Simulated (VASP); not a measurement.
# SrVO3: accuracy against cost in the plane-wave cutoff and precision settings

How sensitive are energy and pressure of SrVO3 to the plane-wave cutoff and precision settings? The series runs use LDA. The plane-wave cutoff tried: ENCUT = 240; ENCUT = 300; ENCUT = 360; ENCUT = 400; ENCUT = 460; ENCUT = 520; ENCUT = 640; ENCUT = 800. The precision settings tried: PREC = Low; PREC = Medium; PREC = Normal; PREC = Single; PREC = Accurate; LREAL = Auto; ADDGRID = .TRUE.; LASPH = .FALSE.. The start is a cell from a database of measured crystal structures.

Main program and level: VASP 6.6.1; LDA, spin-polarised from a ferromagnetic start (one magnetic atom a cell); plane waves and PAW (Sr_sv, V_sv, O).

### 1. The starting structure

Symmetry: Pm-3m, No. 221, cubic system. Conventional cell: a = 3.841 Å, b = 3.841 Å, c = 3.841 Å, α = 90.00°, β = 90.00°, γ = 90.00°. Nearest to Sr lie 12 O at 2.72 Å. Nearest to V lie 6 O at 1.92 Å. Nearest to O lie 2 V at 1.92 Å and 4 Sr at 2.72 Å. Farther neighbours and most contacts between anions are not listed.

As a file:

```xyz
5
Lattice="3.8409 0.0000 0.0000 0.0000 3.8409 0.0000 0.0000 0.0000 3.8409" Properties=species:S:1:pos:R:3 pbc="T T T"
Sr    1.9204    1.9204    1.9204
V     0.0000    0.0000    0.0000
O     1.9204    0.0000    0.0000
O     0.0000    1.9204    0.0000
O     0.0000    0.0000    1.9204
```

### 2. Plane-wave cutoff: ENCUT = 240

The basis grows with ENCUT, and energy and stress both move with it. LDA, the lowest rung, knows the local density alone.

The input, INCAR:

```
SYSTEM = SrVO3
PREC = Accurate
ENCUT = 240
EDIFF = 1E-06
NELM = 100
ISMEAR = -1
SIGMA = 0.05
LREAL = .FALSE.
ALGO = Normal
GGA = CA
NBANDS = 31
ISPIN = 2
MAGMOM = 0 2 0 0 0
LASPH = .TRUE.
LMAXMIX = 4
LORBIT = 11
LWAVE = .FALSE.
LCHARG = .FALSE.
KPAR = 4
ISIF = 2
```

The input, POSCAR:

```
SrVO3
1.0
    3.8409000000      0.0000000000      0.0000000000
    0.0000000000      3.8409000000      0.0000000000
    0.0000000000      0.0000000000      3.8409000000
Sr V O
1 1 3
Direct
    0.5000000000      0.5000000000      0.5000000000
    0.0000000000      0.0000000000      0.0000000000
    0.5000000000      0.0000000000      0.0000000000
    0.0000000000      0.5000000000      0.0000000000
    0.0000000000      0.0000000000      0.5000000000
```

The input, KPOINTS:

```
Automatic mesh
0
Gamma
7 7 7
0 0 0
```

PAW data sets: Sr_sv, V_sv and O (PBE family, release 64).

Command:

```console
$ mpirun -np 4 vasp_std
```

The log of the run:

```text
[banner, memory and clock lines left out]
running    4 mpi-ranks, on    1 nodes
 distrk:  each k-point on    1 cores,    4 groups
 distr:  one band on    1 cores,    1 groups

 POSCAR found type information on POSCAR SrV O
 POSCAR found :  3 types and       5 ions
|                                                                             |
|               ----> ADVICE to this user running VASP <----                  |
|                                                                             |
|     You enforced a specific xc type in the INCAR file but a different       |
|     [... a line on the potential file left out ...]
|     I HOPE YOU KNOW WHAT YOU ARE DOING!                                     |
|                                                                             |

 LDA part: xc-table for (Slater(with rela. corr.)+CA(PZ))
 , standard interpolation
 POSCAR, INCAR and KPOINTS ok, starting setup
 FFT: planning ... GRIDC
 FFT: planning ... GRID_SOFT
 FFT: planning ... GRID
 WAVECAR not read
 entering main loop
       N       E                     dE             d eps       ncg     rms          rms(c)
DAV:   1     0.207879545258E+03    0.20788E+03   -0.13803E+04  2567   0.772E+02
DAV:   2    -0.396314447838E+02   -0.24751E+03   -0.24002E+03  3066   0.278E+02
DAV:   3    -0.512011696880E+02   -0.11570E+02   -0.11501E+02  3488   0.598E+01
DAV:   4    -0.514113388623E+02   -0.21017E+00   -0.20976E+00  3291   0.591E+00
DAV:   5    -0.514139116474E+02   -0.25728E-02   -0.25727E-02  2976   0.509E-01    0.419E+01
DAV:   6    -0.453629577416E+02    0.60510E+01   -0.23968E+01  2488   0.480E+01    0.168E+01
DAV:   7    -0.448861419857E+02    0.47682E+00   -0.87494E+00  2510   0.252E+01    0.165E+01
DAV:   8    -0.445361425982E+02    0.35000E+00   -0.35377E+00  2522   0.159E+01    0.602E+00
DAV:   9    -0.443256229993E+02    0.21052E+00   -0.63901E-01  2683   0.697E+00    0.103E+00
DAV:  10    -0.443249591479E+02    0.66385E-03   -0.25598E-02  3071   0.896E-01    0.566E-01
DAV:  11    -0.443243702392E+02    0.58891E-03   -0.50801E-03  2880   0.444E-01    0.265E-01
DAV:  12    -0.443244032203E+02   -0.32981E-04   -0.44702E-04  3141   0.129E-01    0.101E-01
DAV:  13    -0.443244161568E+02   -0.12937E-04   -0.66655E-05  3101   0.580E-02    0.646E-02
DAV:  14    -0.443243836005E+02    0.32556E-04   -0.55637E-05  2819   0.649E-02    0.209E-02
DAV:  15    -0.443243819258E+02    0.16747E-05   -0.26458E-05  2808   0.386E-02    0.126E-02
DAV:  16    -0.443243809479E+02    0.97786E-06   -0.45519E-06  2217   0.175E-02
   1 F= -.44324381E+02 E0= -.44318556E+02  d E =-.116490E-01  mag=    -0.0000
```

Run time: 9.8 s. Hardware: 4 MPI ranks of AMD EPYC 7R43, shared host; peak memory 0.39 GiB.

The logs omit lines about the potential files and the build; timing stands in the text.

OUTCAR, selected parts (step 2):

```text
ion  position               nearest neighbor table
   1  0.500  0.500  0.500-   3 2.72   4 2.72   5 2.72   3 2.72   4 2.72   3 2.72   5 2.72   3 2.72
                             4 2.72   5 2.72   4 2.72   5 2.72   2 3.33   2 3.33   2 3.33   2 3.33
   2  0.000  0.000  0.000-   3 1.92   4 1.92   5 1.92   5 1.92   4 1.92   3 1.92   1 3.33   1 3.33
                             1 3.33   1 3.33   1 3.33   1 3.33   1 3.33   1 3.33
   3  0.500  0.000  0.000-   2 1.92   2 1.92   1 2.72   1 2.72   1 2.72   1 2.72
   4  0.000  0.500  0.000-   2 1.92   2 1.92   1 2.72   1 2.72   1 2.72   1 2.72
   5  0.000  0.000  0.500-   2 1.92   2 1.92   1 2.72   1 2.72   1 2.72   1 2.72

  LATTYP: Found a simple cubic cell.
 ALAT       =     3.8409000000

 Subroutine GETGRP returns: Found 48 space group operations
 (whereof 48 operations were pure point group operations)

The static configuration has the point symmetry O_h .

 Found     20 irreducible k-points:

   k-points           NKPTS =     20   k-points in BZ     NKDIM =     20   number of bands    NBANDS=     31

   dimension x,y,z NGX =    20 NGY =   20 NGZ =   20
   dimension x,y,z NGXF=    40 NGYF=   40 NGZF=   40

   ENCUT  =  240.0 eV  17.64 Ry    4.20 a.u.   4.85  4.85  4.85*2*pi/ulx,y,z

   NELECT =      41.0000    total number of electrons

 k-points in reciprocal lattice and weights: Automatic mesh
   0.00000000  0.00000000  0.00000000       0.003
   0.14285714  0.00000000  0.00000000       0.017
   0.28571429  0.00000000  0.00000000       0.017
   0.42857143  0.00000000  0.00000000       0.017
   0.14285714  0.14285714  0.00000000       0.035
   0.28571429  0.14285714  0.00000000       0.070
   0.42857143  0.14285714  0.00000000       0.070
   0.28571429  0.28571429  0.00000000       0.035
   0.42857143  0.28571429  0.00000000       0.070
[...]
0.42857143  0.42857143  0.28571429       0.070
   0.42857143  0.42857143  0.42857143       0.023

 average (electrostatic) potential at core
       1 -33.8360       2 -75.7873       3 -71.8220       4 -71.8220       5 -71.8220

 E-fermi :   5.7658

 spin component 1
 k-point     1 :       0.0000    0.0000    0.0000
  band No.  band energies     occupation
    ...
     19       3.5275      1.00000
     20       3.5275      1.00000
     21       4.8778      1.00000
     22       4.8778      1.00000
     23       4.8778      1.00000
     24       7.1034      0.00000
     25       7.1034      0.00000
     26       9.3172      0.00000
     27       9.3172      0.00000
     28      10.3028      0.00000
    ...

 k-point     2 :       0.1429    0.0000    0.0000
  band No.  band energies     occupation
    ...
     19       3.1787      1.00000
     20       3.1787      1.00000
     21       4.8977      1.00000
     22       5.3660      0.99966
     23       5.3660      0.99966
     24       7.1022      0.00000
     25       7.7485      0.00000
     26       9.6751      0.00000
     27       9.7067      0.00000
     28      10.8090      0.00000
    ...

 k-point     3 :       0.2857    0.0000    0.0000
  band No.  band energies     occupation
    ...
     17       1.7725      1.00000
     18       1.9020      1.00000
     19       2.9644      1.00000
     20       2.9644      1.00000
     21       4.9545      1.00000
     22       6.2354      0.00008
     23       6.2354      0.00008
     24       7.1050      0.00000
     25       8.7389      0.00000
     26      10.5841      0.00000
    ...

 k-point     4 :       0.4286    0.0000    0.0000
  band No.  band energies     occupation
    ...
     17       1.3118      1.00000
     18       1.7569      1.00000
     19       2.8481      1.00000
     20       2.8481      1.00000
     21       5.0031      1.00000
     22       6.7614      0.00000
     23       6.7614      0.00000
     24       7.1130      0.00000
     25       9.4083      0.00000
     26      11.4074      0.00000
    ...

 k-point     5 :       0.1429    0.1429    0.0000
  band No.  band energies     occupation
    ...
     19       2.9386      1.00000
     20       3.0031      1.00000
     21       5.3312      0.99983
     22       5.4449      0.99837
     23       5.6363      0.93028
     24       7.4255      0.00000
     25       8.1251      0.00000
     26      10.0280      0.00000
     27      10.0437      0.00000
     28      11.1638      0.00000
    ...

 k-point     6 :       0.2857    0.1429    0.0000
  band No.  band energies     occupation
    ...
     17       1.8836      1.00000
     18       2.4500      1.00000
     19       2.6694      1.00000
     20       2.7671      1.00000
     21       5.4165      0.99908
     22       6.2077      0.00015
     23       6.2588      0.00005
     24       7.5287      0.00000
     25       9.0930      0.00000
     26      10.8135      0.00000
    ...

  Total      -42.0137970    -42.0137970    -42.0137970     -0.0000000     -0.0000000      0.0000000
  in kB    -1187.9646411  -1187.9646411  -1187.9646411     -0.0000000     -0.0000000      0.0000000
  external PRESSURE =   -1187.9646411 kB  Pullay stress =       0.0000000 kB

  energy-cutoff  :      240.00
  volume of cell :       56.66
      direct lattice vectors                 reciprocal lattice vectors
     3.840900000  0.000000000  0.000000000     0.260355646  0.000000000  0.000000000
     0.000000000  3.840900000  0.000000000     0.000000000  0.260355646  0.000000000
     0.000000000  0.000000000  3.840900000     0.000000000  0.000000000  0.260355646

 POSITION                                       TOTAL-FORCE (eV/Angst)
 -----------------------------------------------------------------------------------
      1.92045      1.92045      1.92045         0.000000      0.000000      0.000000
      0.00000      0.00000      0.00000         0.000000      0.000000      0.000000
      1.92045      0.00000      0.00000         0.000000      0.000000      0.000000
      0.00000      1.92045      0.00000         0.000000      0.000000      0.000000
      0.00000      0.00000      1.92045         0.000000      0.000000      0.000000
 -----------------------------------------------------------------------------------
    total drift:                               -0.000000      0.000000     -0.000000

  FREE ENERGIE OF THE ION-ELECTRON SYSTEM (eV)
  ---------------------------------------------------
  free  energy   TOTEN  =       -44.3243809479 eV

  energy  without entropy=      -44.3127319148  energy(sigma->0) =      -44.31855643

 total charge
# of ion       s       p       d       tot
------------------------------------------
    1        1.996   5.708   0.222   7.925
    2        2.293   6.411   2.976  11.680
    3        1.760   3.577   0.000   5.338
    4        1.760   3.577   0.000   5.338
    5        1.760   3.577   0.000   5.338
--------------------------------------------------
tot          9.570  22.851   3.198  35.619

 magnetization (x)
# of ion       s       p       d       tot
------------------------------------------
    1       -0.000  -0.000  -0.000  -0.000
    2       -0.000   0.000   0.000   0.000
    3       -0.000   0.000   0.000   0.000
    4       -0.000   0.000   0.000   0.000
    5       -0.000   0.000   0.000   0.000
--------------------------------------------------
tot         -0.000   0.000   0.000   0.000

[... 6 further parts left out ...]
```

The moments of the start collapse, so the state is non-magnetic; other starts or orders were not tried. The PAW data sets were made with PBE, though LDA sets exist; this is a small mismatch. Oxides and halides of V are often magnetic insulators, and a metal at this level, without U or exact exchange, may be an artefact.

Numbers from this step:

```yaml
scf_cycles: 16
electrons: 41
bands: 31
irreducible_k_points: 20
symmetry_operations: 48
free_energy_toten: -44.32 eV
energy_at_zero_smearing: -44.32 eV
fermi_energy: 5.766 eV
pressure: -118.8 GPa
metallic: yes
```

The spin moment in the PAW sphere vanishes on all atoms.

The series starts at -8.8637 eV an atom and -118.80 GPa, after 16 cycles in 9.8 s.

### 3. Plane-wave cutoff: ENCUT = 300

INCAR, as its differences from that of step 2:

```diff
@@ -2,3 +2,3 @@
 PREC = Accurate
-ENCUT = 240
+ENCUT = 300
 EDIFF = 1E-06
```

POSCAR is that of step 2.

KPOINTS is that of step 2.

Command:

```console
$ mpirun -np 4 vasp_std
```

The log of the run:

```text
[banner, memory and clock lines left out]
running    4 mpi-ranks, on    1 nodes
[...]
[... a notice as in an earlier step ...]

 LDA part: xc-table for (Slater(with rela. corr.)+CA(PZ))
 , standard interpolation
 POSCAR, INCAR and KPOINTS ok, starting setup
[...]
entering main loop
       N       E                     dE             d eps       ncg     rms          rms(c)
DAV:   1     0.258169371936E+03    0.25817E+03   -0.15614E+04  2512   0.909E+02
DAV:   2    -0.370034028051E+02   -0.29517E+03   -0.28504E+03  3100   0.312E+02
DAV:   3    -0.522328877054E+02   -0.15229E+02   -0.15130E+02  3378   0.727E+01
DAV:   4    -0.525304414606E+02   -0.29755E+00   -0.29676E+00  3413   0.742E+00
[...]
DAV:  15    -0.439981066859E+02   -0.22015E-05   -0.82797E-06  2923   0.207E-02    0.173E-02
DAV:  16    -0.439981050844E+02    0.16014E-05   -0.40083E-06  2304   0.185E-02    0.412E-03
DAV:  17    -0.439981050267E+02    0.57771E-07   -0.25588E-07  1240   0.403E-03
   1 F= -.43998105E+02 E0= -.43992322E+02  d E =-.115669E-01  mag=    -0.0001
```

Elapsed: 15 s, on 4 MPI ranks; peak memory 0.46 GiB.

From OUTCAR (step 3):

```text
  Total      -18.3081223    -18.3081223    -18.3081223     -0.0000000      0.0000000     -0.0000000
  in kB     -517.6728471   -517.6728471   -517.6728471     -0.0000000      0.0000000     -0.0000000
  external PRESSURE =    -517.6728471 kB  Pullay stress =       0.0000000 kB

 POSITION                                       TOTAL-FORCE (eV/Angst)
 -----------------------------------------------------------------------------------
      1.92045      1.92045      1.92045         0.000000      0.000000      0.000000
      0.00000      0.00000      0.00000         0.000000      0.000000      0.000000
      1.92045      0.00000      0.00000         0.000000      0.000000      0.000000
      0.00000      1.92045      0.00000         0.000000      0.000000      0.000000
      0.00000      0.00000      1.92045         0.000000      0.000000      0.000000
 -----------------------------------------------------------------------------------
    total drift:                                0.000000      0.000000     -0.000000

  FREE ENERGIE OF THE ION-ELECTRON SYSTEM (eV)
  ---------------------------------------------------
  free  energy   TOTEN  =       -43.9981050267 eV

  energy  without entropy=      -43.9865380969  energy(sigma->0) =      -43.99232156

 magnetization (x)
# of ion       s       p       d       tot
------------------------------------------
    1        0.000  -0.000   0.000  -0.000
    2        0.000  -0.000  -0.000  -0.000
    3       -0.000   0.000   0.000   0.000
    4       -0.000   0.000   0.000   0.000
    5       -0.000   0.000   0.000   0.000
--------------------------------------------------
tot         -0.000   0.000  -0.000  -0.000

[... 1 part as in an earlier step ...]

[... 2 further parts left out ...]
[key lines of the parts left out:]
E-fermi :   5.7643
```

Against the run before the energy moves by +65.25 meV an atom and the pressure by +67.03 GPa, after 17 cycles in 15 s.

### 4. Plane-wave cutoff: ENCUT = 360

INCAR, as its differences from that of step 3:

```diff
@@ -2,3 +2,3 @@
 PREC = Accurate
-ENCUT = 300
+ENCUT = 360
 EDIFF = 1E-06
```

POSCAR is that of step 3.

KPOINTS is that of step 3.

Command:

```console
$ mpirun -np 4 vasp_std
```

The log of the run:

```text
[... set-up lines as in an earlier step ...]
 entering main loop
       N       E                     dE             d eps       ncg     rms          rms(c)
DAV:   1     0.292625562944E+03    0.29263E+03   -0.17422E+04  2480   0.104E+03
DAV:   2    -0.357457147443E+02   -0.32837E+03   -0.31749E+03  3032   0.336E+02
DAV:   3    -0.527321124837E+02   -0.16986E+02   -0.16873E+02  3363   0.799E+01
DAV:   4    -0.530889926118E+02   -0.35688E+00   -0.35625E+00  3364   0.870E+00
[...]
DAV:  14    -0.438332133248E+02    0.24621E-04   -0.31355E-05  3000   0.512E-02    0.303E-02
DAV:  15    -0.438332043171E+02    0.90077E-05   -0.27549E-05  2622   0.468E-02    0.559E-03
DAV:  16    -0.438332045390E+02   -0.22189E-06   -0.15547E-06  2119   0.714E-03
   1 F= -.43833205E+02 E0= -.43827373E+02  d E =-.116632E-01  mag=     0.0001
```

Elapsed: 17 s, on 4 MPI ranks; peak memory 0.46 GiB; 53 s of CPU time.

Parts of OUTCAR (step 4):

```text
  Total       -8.3927393     -8.3927393     -8.3927393      0.0000000      0.0000000     -0.0000000
  in kB     -237.3096032   -237.3096032   -237.3096032      0.0000000      0.0000000     -0.0000000
  external PRESSURE =    -237.3096032 kB  Pullay stress =       0.0000000 kB

  FREE ENERGIE OF THE ION-ELECTRON SYSTEM (eV)
  ---------------------------------------------------
  free  energy   TOTEN  =       -43.8332045390 eV

  energy  without entropy=      -43.8215413713  energy(sigma->0) =      -43.82737296

 magnetization (x)
# of ion       s       p       d       tot
------------------------------------------
    1        0.000   0.000   0.000   0.000
    2        0.000   0.000   0.000   0.000
    3       -0.000  -0.000   0.000  -0.000
    4       -0.000  -0.000   0.000  -0.000
    5       -0.000  -0.000   0.000  -0.000
--------------------------------------------------
tot          0.000  -0.000   0.000   0.000

[... 2 parts as in an earlier step ...]

[... 2 further parts left out ...]
[key lines of the parts left out:]
E-fermi :   5.7788
```

Against the run before the energy moves by +32.99 meV an atom and the pressure by +28.04 GPa, after 16 cycles in 17 s.

### 5. Plane-wave cutoff: ENCUT = 400

INCAR, as its differences from that of step 4:

```diff
@@ -2,3 +2,3 @@
 PREC = Accurate
-ENCUT = 360
+ENCUT = 400
 EDIFF = 1E-06
```

POSCAR is that of step 4.

KPOINTS is that of step 4.

Command:

```console
$ mpirun -np 4 vasp_std
```

The log of the run:

```text
[... set-up lines as in an earlier step ...]
 entering main loop
       N       E                     dE             d eps       ncg     rms          rms(c)
DAV:   1     0.309077515908E+03    0.30908E+03   -0.18444E+04  2488   0.112E+03
DAV:   2    -0.340865915327E+02   -0.34316E+03   -0.33063E+03  2967   0.350E+02
DAV:   3    -0.528305563180E+02   -0.18744E+02   -0.18601E+02  3323   0.847E+01
DAV:   4    -0.532767467731E+02   -0.44619E+00   -0.44490E+00  3368   0.942E+00
[...]
DAV:  14    -0.438190990617E+02    0.22510E-04   -0.43878E-05  2908   0.592E-02    0.268E-02
DAV:  15    -0.438190907308E+02    0.83310E-05   -0.23365E-05  2601   0.423E-02    0.584E-03
DAV:  16    -0.438190910187E+02   -0.28795E-06   -0.16331E-06  2093   0.712E-03
   1 F= -.43819091E+02 E0= -.43813266E+02  d E =-.116493E-01  mag=     0.0001
```

The job ended after 26 s (4 MPI ranks; peak memory 0.55 GiB; 82 s of CPU time).

From OUTCAR (step 5):

```text
  Total       -5.4784088     -5.4784088     -5.4784088     -0.0000000     -0.0000000      0.0000000
  in kB     -154.9052081   -154.9052081   -154.9052081     -0.0000000     -0.0000000      0.0000000
  external PRESSURE =    -154.9052081 kB  Pullay stress =       0.0000000 kB

  FREE ENERGIE OF THE ION-ELECTRON SYSTEM (eV)
  ---------------------------------------------------
  free  energy   TOTEN  =       -43.8190910187 eV

  energy  without entropy=      -43.8074416783  energy(sigma->0) =      -43.81326635

 magnetization (x)
# of ion       s       p       d       tot
------------------------------------------
    1        0.000   0.000   0.000   0.000
    2        0.000   0.000   0.000   0.000
    3        0.000  -0.000   0.000  -0.000
    4        0.000  -0.000   0.000  -0.000
    5        0.000  -0.000   0.000  -0.000
--------------------------------------------------
tot          0.000  -0.000   0.000   0.000

[... 2 parts as in an earlier step ...]

[... 2 further parts left out ...]
[key lines of the parts left out:]
E-fermi :   5.7830
```

Against the run before the energy moves by +2.82 meV an atom and the pressure by +8.24 GPa, after 16 cycles in 26 s.

(Part 1 of 3 ends here.)

[Lines on the potential files, build, host, timing and source positions are cut from VASP's logs without a mark.]

[Logs are printed without paths, hosts, clocks, repeated set-up lines and the standing remarks that a program may print on its own settings, such as how far it seeks lower states.]

[Hosts, paths, dates, database ids (printed as entryN), source tags and the programs' standing remarks are cut or masked in the printed files.]

[A measured line is paired with the nearest computed mode of its activity, which favours agreement.]

[In band tables of VASP the shares of atoms and orbitals are scaled to a sum of 1 inside the atoms' spheres.]
